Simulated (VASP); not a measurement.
# Ta2O5 (P1) in VASP: further runs

Runs on Ta2O5. Level: r2SCAN. Tasks: single point.

Everything below comes from runs of VASP 6.6.1. Logs are shortened: lines on timing, memory, paths and dates and some standing lists are left out, and cuts for length are marked.

## (1) The cell of the first run

The typed cell holds 7 atoms: a = 3.811 Å, b = 3.966 Å, c = 5.829 Å, α = 109.80°, β = 109.72°, γ = 80.19°.

## (2) Single point, r2SCAN (atoms moved at random and the cell strained at random)

Input file POSCAR:

```
Ta2O5
1.0
    2.9232382342     -2.4448684333      0.0311378100
    3.0246440395      2.5641073933      0.0513526610
   -2.6485641665     -0.0341811568      5.1929618828
Ta O
2 5
Direct
    0.1059502645      0.1692418941      0.2759247152
    0.8285350577      0.7162089944      0.8126742327
    0.7619526789      0.2837642058      0.6455812652
    0.2367854075     -0.0074871565      0.9238021975
    0.3552995601      0.7983829033      0.4936906711
    0.9315950215      0.6379048219      0.0549419168
    0.6708810098      0.5109853370      0.2933850014
```

Input file INCAR.step1:

```
PREC = Accurate ; ENCUT = 520
ISMEAR = 0 ; SIGMA = 0.05
LREAL = False ; LASPH = True
NELM = 80 ; NBANDS = 35
GGA = PE ; ALGO = Normal
EDIFF = 1E-4 ; LWAVE = True
LCHARG = False
```

Input file INCAR.step2:

```
PREC = Accurate ; ENCUT = 520
EDIFF = 1E-6 ; ISMEAR = 0
SIGMA = 0.05 ; LREAL = False
LASPH = True ; NELM = 80
ALGO = Normal ; ISIF = 2
LWAVE = False ; LCHARG = False
METAGGA = R2SCAN ; LMIXTAU = True
NBANDS = 35 ; ISTART = 1
```

Input file KPOINTS:

```
Automatic mesh
0
Gamma
  6 6 6
```

Potentials or basis: VASP PAW PBE potentials, release 64 (Ta_pv, O).

Started as:

```
> cat potpaw_PBE.64/Ta_pv/POTCAR potpaw_PBE.64/O/POTCAR > POTCAR
> cp INCAR.step1 INCAR
> mpirun -np 1 vasp_std > vasp.out
> cp INCAR.step2 INCAR
> mpirun -np 1 vasp_std > vasp.out
```

OUTCAR:

```text
PREC = Accurate
   ENCUT = 520
   EDIFF = 1E-6
   ISMEAR = 0
   LREAL = False
   LASPH = True
   NELM = 80
   ISIF = 2
   METAGGA = R2SCAN
   ISTART = 1

 ion  position               nearest neighbor table
   1  0.106  0.169  0.276-   7 1.96   4 2.13   6 2.14   5 2.16   6 2.49   5 2.57   2 2.66   3 2.68
                             7 2.69   3 2.76   2 3.53
   2  0.829  0.716  0.813-   6 1.46   3 1.67   4 1.86   5 2.18   4 2.52   1 2.66   3 2.68   7 2.73
                             1 3.53
   3  0.762  0.284  0.646-   2 1.67   1 2.68   2 2.68   1 2.76
   4  0.237  0.993  0.924-   2 1.86   1 2.13   2 2.52
   5  0.355  0.798  0.494-   7 1.92   1 2.16   2 2.18   1 2.57
   6  0.932  0.638  0.055-   2 1.46   1 2.14   1 2.49
   7  0.671  0.511  0.293-   5 1.92   1 1.96   1 2.69   2 2.73

  LATTYP: Found a triclinic cell.
 ALAT       =     3.9655712559
 B/A-ratio  =     1.2633849328
 C/A-ratio  =     1.4700244148
 COS(alpha) =     0.0114640029
 COS(beta)  =     0.3387919184
 COS(gamma) =     0.6619446712

  Lattice vectors:

 A1 = (  -3.0246440395,  -2.5641073933,  -0.0513526610)
 A2 = (  -0.1014058053,  -5.0089758266,  -0.0202148510)
 A3 = (  -2.6485641665,  -0.0341811568,   5.1929618828)

Analysis of symmetry for initial positions (statically):
=====================================================================
 Subroutine PRICEL returns:
 Original cell was already a primitive cell.

 Routine SETGRP: Setting up the symmetry group for a
 triclinic supercell.

 Subroutine GETGRP returns: Found  1 space group operations
 (whereof  1 operations were pure point group operations)
 out of a pool of  2 trial point group operations.

The static configuration has the point symmetry C_1 .

Analysis of symmetry for dynamics (positions and initial velocities):
=====================================================================
 Subroutine PRICEL returns:
 Original cell was already a primitive cell.

 Routine SETGRP: Setting up the symmetry group for a
 triclinic supercell.

 Subroutine GETGRP returns: Found  1 space group operations
 (whereof  1 operations were pure point group operations)
 out of a pool of  2 trial point group operations.

The dynamic configuration has the point symmetry C_1 .

 Subroutine INISYM returns: Found  1 space group operations
 (whereof  1 operations are pure point group operations),
 and found     1 'primitive' translations

[... 100 lines left out ...]
   LSORBIT =      F    spin-orbit coupling
   LASPH  =      T    aspherical Exc in radial PAW
   ENCUT  =  520.0 eV  38.22 Ry    6.18 a.u.   7.09  7.37 10.84*2*pi/ulx,y,z
   NELM   =     80;   NELMIN=  2; NELMDL=  0     # of ELM steps
   EDIFF  = 0.1E-05   stopping-criterion for ELM
   LREAL  =      F    real-space projection
   EDIFFG = 0.1E-04   stopping-criterion for IOM
   NSW    =      0    number of steps for IOM
   IBRION =     -1    ionic relax: 0-MD 1-quasi-New 2-CG
   NFREE  =      0    steps in history (QN), initial steepest desc. (CG)
   ISIF   =      2    stress and relaxation
   ISYM   =      2    0-nonsym 1-usesym 2-fastsym
   POTIM  = 0.5000    time-step for ionic-motion
   TEBEG  =    0.0;   TEEND  =   0.0 temperature during run
   PSTRESS=    0.0 pullay stress
   NELECT =      52.0000    total number of electrons
   NUPDOWN=      -1.0000    fix difference up-down
   EMIN   =  10.00;   EMAX   =-10.00  energy-range for DOS
   EFERMI =   0.00;   METHOD = LEGACY
   ISMEAR =     0;   SIGMA  =   0.05  broadening in eV -4-tet -1-fermi 0-gaus
   EFERMI_NEDOS =   21; number of points for ismear=-14 and -15
   IALGO  =     38    algorithm
   IMIX   =      4    mixing-type and parameters
     AMIX     =   0.40;   BMIX     =  1.00
     AMIX_MAG =   1.60;   BMIX_MAG =  1.00
  volume/ion in A,a.u.               =      11.12        75.07
  Fermi-wavevector in a.u.,A,eV,Ry     =   1.430927  2.704060 27.858636  2.047552
  Thomas-Fermi vector in A             =   2.550719
   LORBIT       =      0    0 simple, 1 ext, 2 COOP (PROOUT), +10 PAW based schemes
   METAGGA = R2SCAN    functional components
   LHFCALC =     F    Hartree Fock is set to
   AEXX    =    0.0000 exact exchange contribution
   IVDW    =     0    specifies the selected vdW correction
   LEPSILON=     F    determine dielectric tensor
   LRPA    =     F    only Hartree local field effects (RPA)
 non-spin polarized calculation
 Gauss-broadening in eV      SIGMA  =   0.05
  energy-cutoff  :      520.00
  volume of cell :       77.87
 maximum number of plane-waves:      2115
   NGX = 15   NGY = 15   NGZ = 21

 number of electron      52.0000000 magnetization

 Free energy of the ion-electron system (eV)
  ---------------------------------------------------
  ext. energy  EPLUGINS =         0.00000000
  ---------------------------------------------------
  free energy    TOTEN  =      -132.29958174 eV

  energy without entropy =     -132.29793388  energy(sigma->0) =     -132.29875781

 E-fermi :   4.5949     XC(G=0): -12.1816

 val. band max:        4.5688292770   @ k =   0.5000   0.0000   0.5000
 cond. band min:       4.6071342350   @ k =  -0.3333   0.1667   0.5000
 fundamental gap:      0.0383049581
 Fermi energy:         4.5949108081

 k-point     1 :       0.0000    0.0000    0.0000
  band No.  band energies     occupation
      1     -34.4194      2.00000
      2     -33.4506      2.00000
      3     -33.2799      2.00000
      4     -33.0801      2.00000
      5     -32.1339      2.00000
      6     -31.4184      2.00000
[... 901 lines left out ...]
     34      10.0806      0.00000
     35      11.6413      0.00000

 [... further k-points ...]
[... 5 lines left out ...]
  --------------------------------------------------------------------------------------
  -------------------------------------------------------------------------------------
  Total       18.5129941      2.1071826     59.0766376      6.8305522     -6.7415643    -10.1010313
  in kB      380.9007416     43.3548142   1215.4886951    140.5370946   -138.7061876   -207.8264757
  external PRESSURE =     546.5814170 kB  Pullay stress =       0.0000000 kB

 VOLUME and BASIS-vectors are now :
 -----------------------------------------------------------------------------
  energy-cutoff  :      520.00
  volume of cell :       77.87
      direct lattice vectors                 reciprocal lattice vectors
     2.923238234 -2.444868433  0.031137810     0.171014591 -0.203450371  0.085883347
     3.024644040  2.564107393  0.051352661     0.163026720  0.196000393  0.084438565
    -2.648564166 -0.034181157  5.192961883    -0.002637584 -0.000718307  0.191218356

 POSITION                                       TOTAL-FORCE (eV/Angst)
 -----------------------------------------------------------------------------------
      0.09081      0.16549      1.44486         3.803104      0.126700      5.630618
      2.43586     -0.21700      4.28276        15.596001     19.118673    -33.699537
      1.37579     -1.15734      3.39078        -5.077955     -5.518111     -5.122238
      1.24743      1.93442      4.85561         2.214075     -1.795515      3.273512
      2.14588      1.16160      2.61578        -1.501710      4.706788      0.099181
      4.50719     -0.64385      0.34708       -13.422117    -10.361711     32.775734
      2.72964     -0.34002      1.57067        -1.611398     -6.276823     -2.957270
 -----------------------------------------------------------------------------------
    total drift:                                0.000231     -0.000013     -0.000165

  FREE ENERGIE OF THE ION-ELECTRON SYSTEM (eV)
  ---------------------------------------------------
  free  energy   TOTEN  =      -132.2995817432 eV

  energy  without entropy=     -132.2979338767  energy(sigma->0) =     -132.29875781
```

OUTCAR.step1:

```text
PREC = Accurate
   ENCUT = 520
   ISMEAR = 0
   LREAL = False
   LASPH = True
[... 1158 lines left out ...]
      1.24743      1.93442      4.85561         2.473163     -1.821987      3.047052
      2.14588      1.16160      2.61578        -1.435807      4.283398      0.053980
      4.50719     -0.64385      0.34708       -13.891044    -10.704412     33.164822
      2.72964     -0.34002      1.57067        -1.522033     -5.456535     -2.736925
 -----------------------------------------------------------------------------------
    total drift:                               -0.000353     -0.002823      0.002465

  FREE ENERGIE OF THE ION-ELECTRON SYSTEM (eV)
  ---------------------------------------------------
  free  energy   TOTEN  =       -52.3288483763 eV

  energy  without entropy=      -52.3260937917  energy(sigma->0) =      -52.32747108
```

Run time: 8.2 min. Hardware: 1 thread of Intel Xeon 6975P-C (Granite Rapids), shared host; peak memory 0.36 GiB.

What came out:

```
Free energy            : -132.2996 eV
Pressure               : 54.7 GPa
Largest force          : 41.766 eV/Å
Band gap on the k mesh : zero (bands 26 and 27 overlap by 0.12 eV)
```

Forces in eV/Å, atoms in the order of the input:
```
Ta    3.803   0.127   5.631
Ta   15.596  19.119 -33.700
O    -5.078  -5.518  -5.122
O     2.214  -1.796   3.274
O    -1.502   4.707   0.099
O   -13.422 -10.362  32.776
O    -1.611  -6.277  -2.957
```

Caveat: the cell differs from its parent crystal (atoms moved at random and the cell strained at random); atoms lie so close that the PAW spheres overlap strongly, which falsifies energies and pressures; the cell stands under pressure; the PAW data sets were made with another functional, which shifts forces and pressure a little; spin-orbit coupling is left out, which moves the levels of the heavy elements.

## (3) Single point, r2SCAN (atoms moved at random)

Input file POSCAR:

```
Ta2O5
1.0
    3.0140615553     -2.5646497160      0.0080547645
    3.0140615553      2.5646497160      0.0080547645
   -2.7406136253      0.0000000000      5.0749196123
Ta O
2 5
Direct
    0.2166485102      0.1452320568      0.2638852780
    0.9304713609      0.6811120875      0.6875780638
    0.5676794829      0.2217850315      0.6197958585
    0.3008285306      0.1714943443      1.0332559313
    0.2230279800      0.7464057239      0.5315294066
    0.8384245393      0.8443249446      0.0297796475
    0.8139185960      0.2986468115      0.3341758142
```

Input file INCAR.step1:

```
PREC = Accurate
ENCUT = 520
ISMEAR = 0
SIGMA = 0.05
LREAL = F
LASPH = T
NELM = 100
NBANDS = 35
GGA = PE
ALGO = Normal
EDIFF = 1E-4
LWAVE = T
LCHARG = F
```

Input file INCAR.step2:

```
PREC = Accurate
ENCUT = 520
EDIFF = 1E-6
ISMEAR = 0
SIGMA = 0.05
LREAL = F
LASPH = T
NELM = 100
ALGO = Normal
ISIF = 2
LWAVE = F
LCHARG = F
METAGGA = R2SCAN
LMIXTAU = T
NBANDS = 35
ISTART = 1
```

Input file KPOINTS:

```
regular mesh
0
Gamma
  6 6 6
```

Potentials or basis: VASP PAW PBE potentials, release 64 (Ta_pv, O).

Started as:

```
> cat potpaw_PBE.64/Ta_pv/POTCAR potpaw_PBE.64/O/POTCAR > POTCAR
> cp INCAR.step1 INCAR
> mpirun -np 1 vasp_std > vasp.out
> cp INCAR.step2 INCAR
> mpirun -np 1 vasp_std > vasp.out
```

OUTCAR:

```text
PREC = Accurate
   ENCUT = 520
   EDIFF = 1E-6
   ISMEAR = 0
   LREAL = F
   LASPH = T
   NELM = 100
   ISIF = 2
   METAGGA = R2SCAN
   ISTART = 1

 ion  position               nearest neighbor table
   1  0.217  0.145  0.264-   4 1.52   7 1.75   6 1.85   3 1.97   5 2.32   7 2.39   5 2.57   2 3.04
                             2 3.04   2 3.42
   2  0.930  0.681  0.688-   5 1.80   6 1.99   7 2.00   3 2.33   4 2.43   3 2.45   5 2.61   1 3.04
                             1 3.04   1 3.42
   3  0.568  0.222  0.620-   1 1.97   2 2.33   2 2.45
   4  0.301  0.171  0.033-   1 1.52   2 2.43
   5  0.223  0.746  0.532-   2 1.80   1 2.32   1 2.57   2 2.61
   6  0.838  0.844  0.030-   1 1.85   2 1.99
   7  0.814  0.299  0.334-   1 1.75   2 2.00   1 2.39

  LATTYP: Found a base centered monoclinic cell.
 ALAT       =     6.0281446361
 B/A-ratio  =     0.8508918982
 C/A-ratio  =     0.9567867228
 COS(beta)  =    -0.4728168814

  Lattice vectors:

 A1 = (   3.0140615553,  -2.5646497160,   0.0080547645)
[... 191 lines left out ...]
 cond. band min:       5.2024061085   @ k =   0.5000   0.5000   0.0000
 fundamental gap:      2.0818030528
 Fermi energy:         3.3646843619

 k-point     1 :       0.0000    0.0000    0.0000
  band No.  band energies     occupation
      1     -33.6802      2.00000
      2     -33.6484      2.00000
      3     -33.4948      2.00000
      4     -33.1751      2.00000
      5     -31.7677      2.00000
      6     -31.6859      2.00000
[... 901 lines left out ...]
     34      10.5168      0.00000
     35      11.9665      0.00000

 [... further k-points ...]

------------------------ aborting loop because EDIFF is reached ----------------------------------------

  FORCE on cell =-STRESS in cart. coord.  units (eV):
  Direction    XX          YY          ZZ          XY          YZ          ZX
  --------------------------------------------------------------------------------------
  -------------------------------------------------------------------------------------
  Total       28.9548249      8.4536903     35.1956724     -8.7263823      4.6929665    -14.2119364
  in kB      590.4265465    172.3817432    717.6855460   -177.9422863     95.6956914   -289.7998718
  external PRESSURE =     493.4979452 kB  Pullay stress =       0.0000000 kB

 VOLUME and BASIS-vectors are now :
 -----------------------------------------------------------------------------
  energy-cutoff  :      520.00
  volume of cell :       78.57
      direct lattice vectors                 reciprocal lattice vectors
     3.014061555 -2.564649716  0.008054765     0.165650051 -0.194958398  0.089456154
     3.014061555  2.564649716  0.008054765     0.165650051  0.194958398  0.089456154
    -2.740613625  0.000000000  5.074919612    -0.000525830  0.000000000  0.196763492

 POSITION                                       TOTAL-FORCE (eV/Angst)
 -----------------------------------------------------------------------------------
      0.36752     -0.18316      1.34211       -10.225184     -3.800312     18.271570
      2.97303     -0.63952      3.50238        -3.528397      4.363848     -0.372364
      0.68087     -0.88710      3.15177         1.360045     -3.192547      3.222974
      1.33247     -0.33170      0.17258        14.218169      0.648348    -21.037634
      1.46522      1.34228      2.70528         2.790520     -1.860529     -0.910207
      4.99030      0.01513      0.16468        -2.470300     -4.694135     -4.639319
      2.43749     -1.32149      1.70488        -2.144852      8.535327      5.464980
 -----------------------------------------------------------------------------------
    total drift:                                0.000650     -0.001379      0.001005

  FREE ENERGIE OF THE ION-ELECTRON SYSTEM (eV)
  ---------------------------------------------------
  free  energy   TOTEN  =      -137.2573266066 eV

  energy  without entropy=     -137.2573266066  energy(sigma->0) =     -137.25732661
```

OSZICAR.step1:

```text
N       E                     dE             d eps       ncg     rms          rms(c)
DAV:   1     0.482595548273E+03    0.48260E+03   -0.29803E+04  7840   0.153E+03
DAV:   2    -0.393959772500E+02   -0.52199E+03   -0.50280E+03  9470   0.434E+02
DAV:   3    -0.730867470965E+02   -0.33691E+02   -0.33480E+02  8962   0.113E+02
DAV:   4    -0.735297678410E+02   -0.44302E+00   -0.44208E+00  9837   0.139E+01
DAV:   5    -0.735352500988E+02   -0.54823E-02   -0.54803E-02  9300   0.149E+00    0.599E+01
DAV:   6    -0.577765791647E+02    0.15759E+02   -0.70963E+01  8396   0.559E+01    0.230E+01
DAV:   7    -0.573269342772E+02    0.44964E+00   -0.73995E+00  8521   0.175E+01    0.167E+01
DAV:   8    -0.570928947061E+02    0.23404E+00   -0.15028E+00  9510   0.967E+00    0.252E+00
DAV:   9    -0.570148462156E+02    0.78048E-01   -0.25381E-01  9211   0.367E+00    0.842E-01
DAV:  10    -0.570139986796E+02    0.84754E-03   -0.30172E-02  8922   0.113E+00    0.449E-01
DAV:  11    -0.570138795275E+02    0.11915E-03   -0.26418E-03  9313   0.430E-01    0.244E-01
DAV:  12    -0.570141207960E+02   -0.24127E-03   -0.95381E-04  8520   0.203E-01    0.458E-02
DAV:  13    -0.570141245725E+02   -0.37766E-05   -0.82063E-05  4937   0.757E-02
   1 F= -.57014125E+02 E0= -.57014125E+02  d E =-.471533E-11
```

It took 8.5 min on 1 thread of Intel Xeon 6975P-C (Granite Rapids), shared host; peak memory 0.37 GiB.

Results:

| Property | Result |
| --- | --- |
| Free energy | -137.2573 eV |
| Pressure | 49.3 GPa |
| Largest force | 25.400 eV/Å |
| Band gap on the k mesh | 2.08 eV |

Forces in eV/Å, atoms in the order of the input:
```
Ta  -10.225  -3.800  18.272
Ta   -3.528   4.364  -0.372
O     1.360  -3.193   3.223
O    14.218   0.648 -21.038
O     2.791  -1.861  -0.910
O    -2.470  -4.694  -4.639
O    -2.145   8.535   5.465
```

Caveat: the cell differs from its parent crystal (atoms moved at random); the cell stands under pressure; the PAW data sets were made with another functional, which shifts forces and pressure a little; spin-orbit coupling is left out, which moves the levels of the heavy elements. A k mesh can miss the band edges.
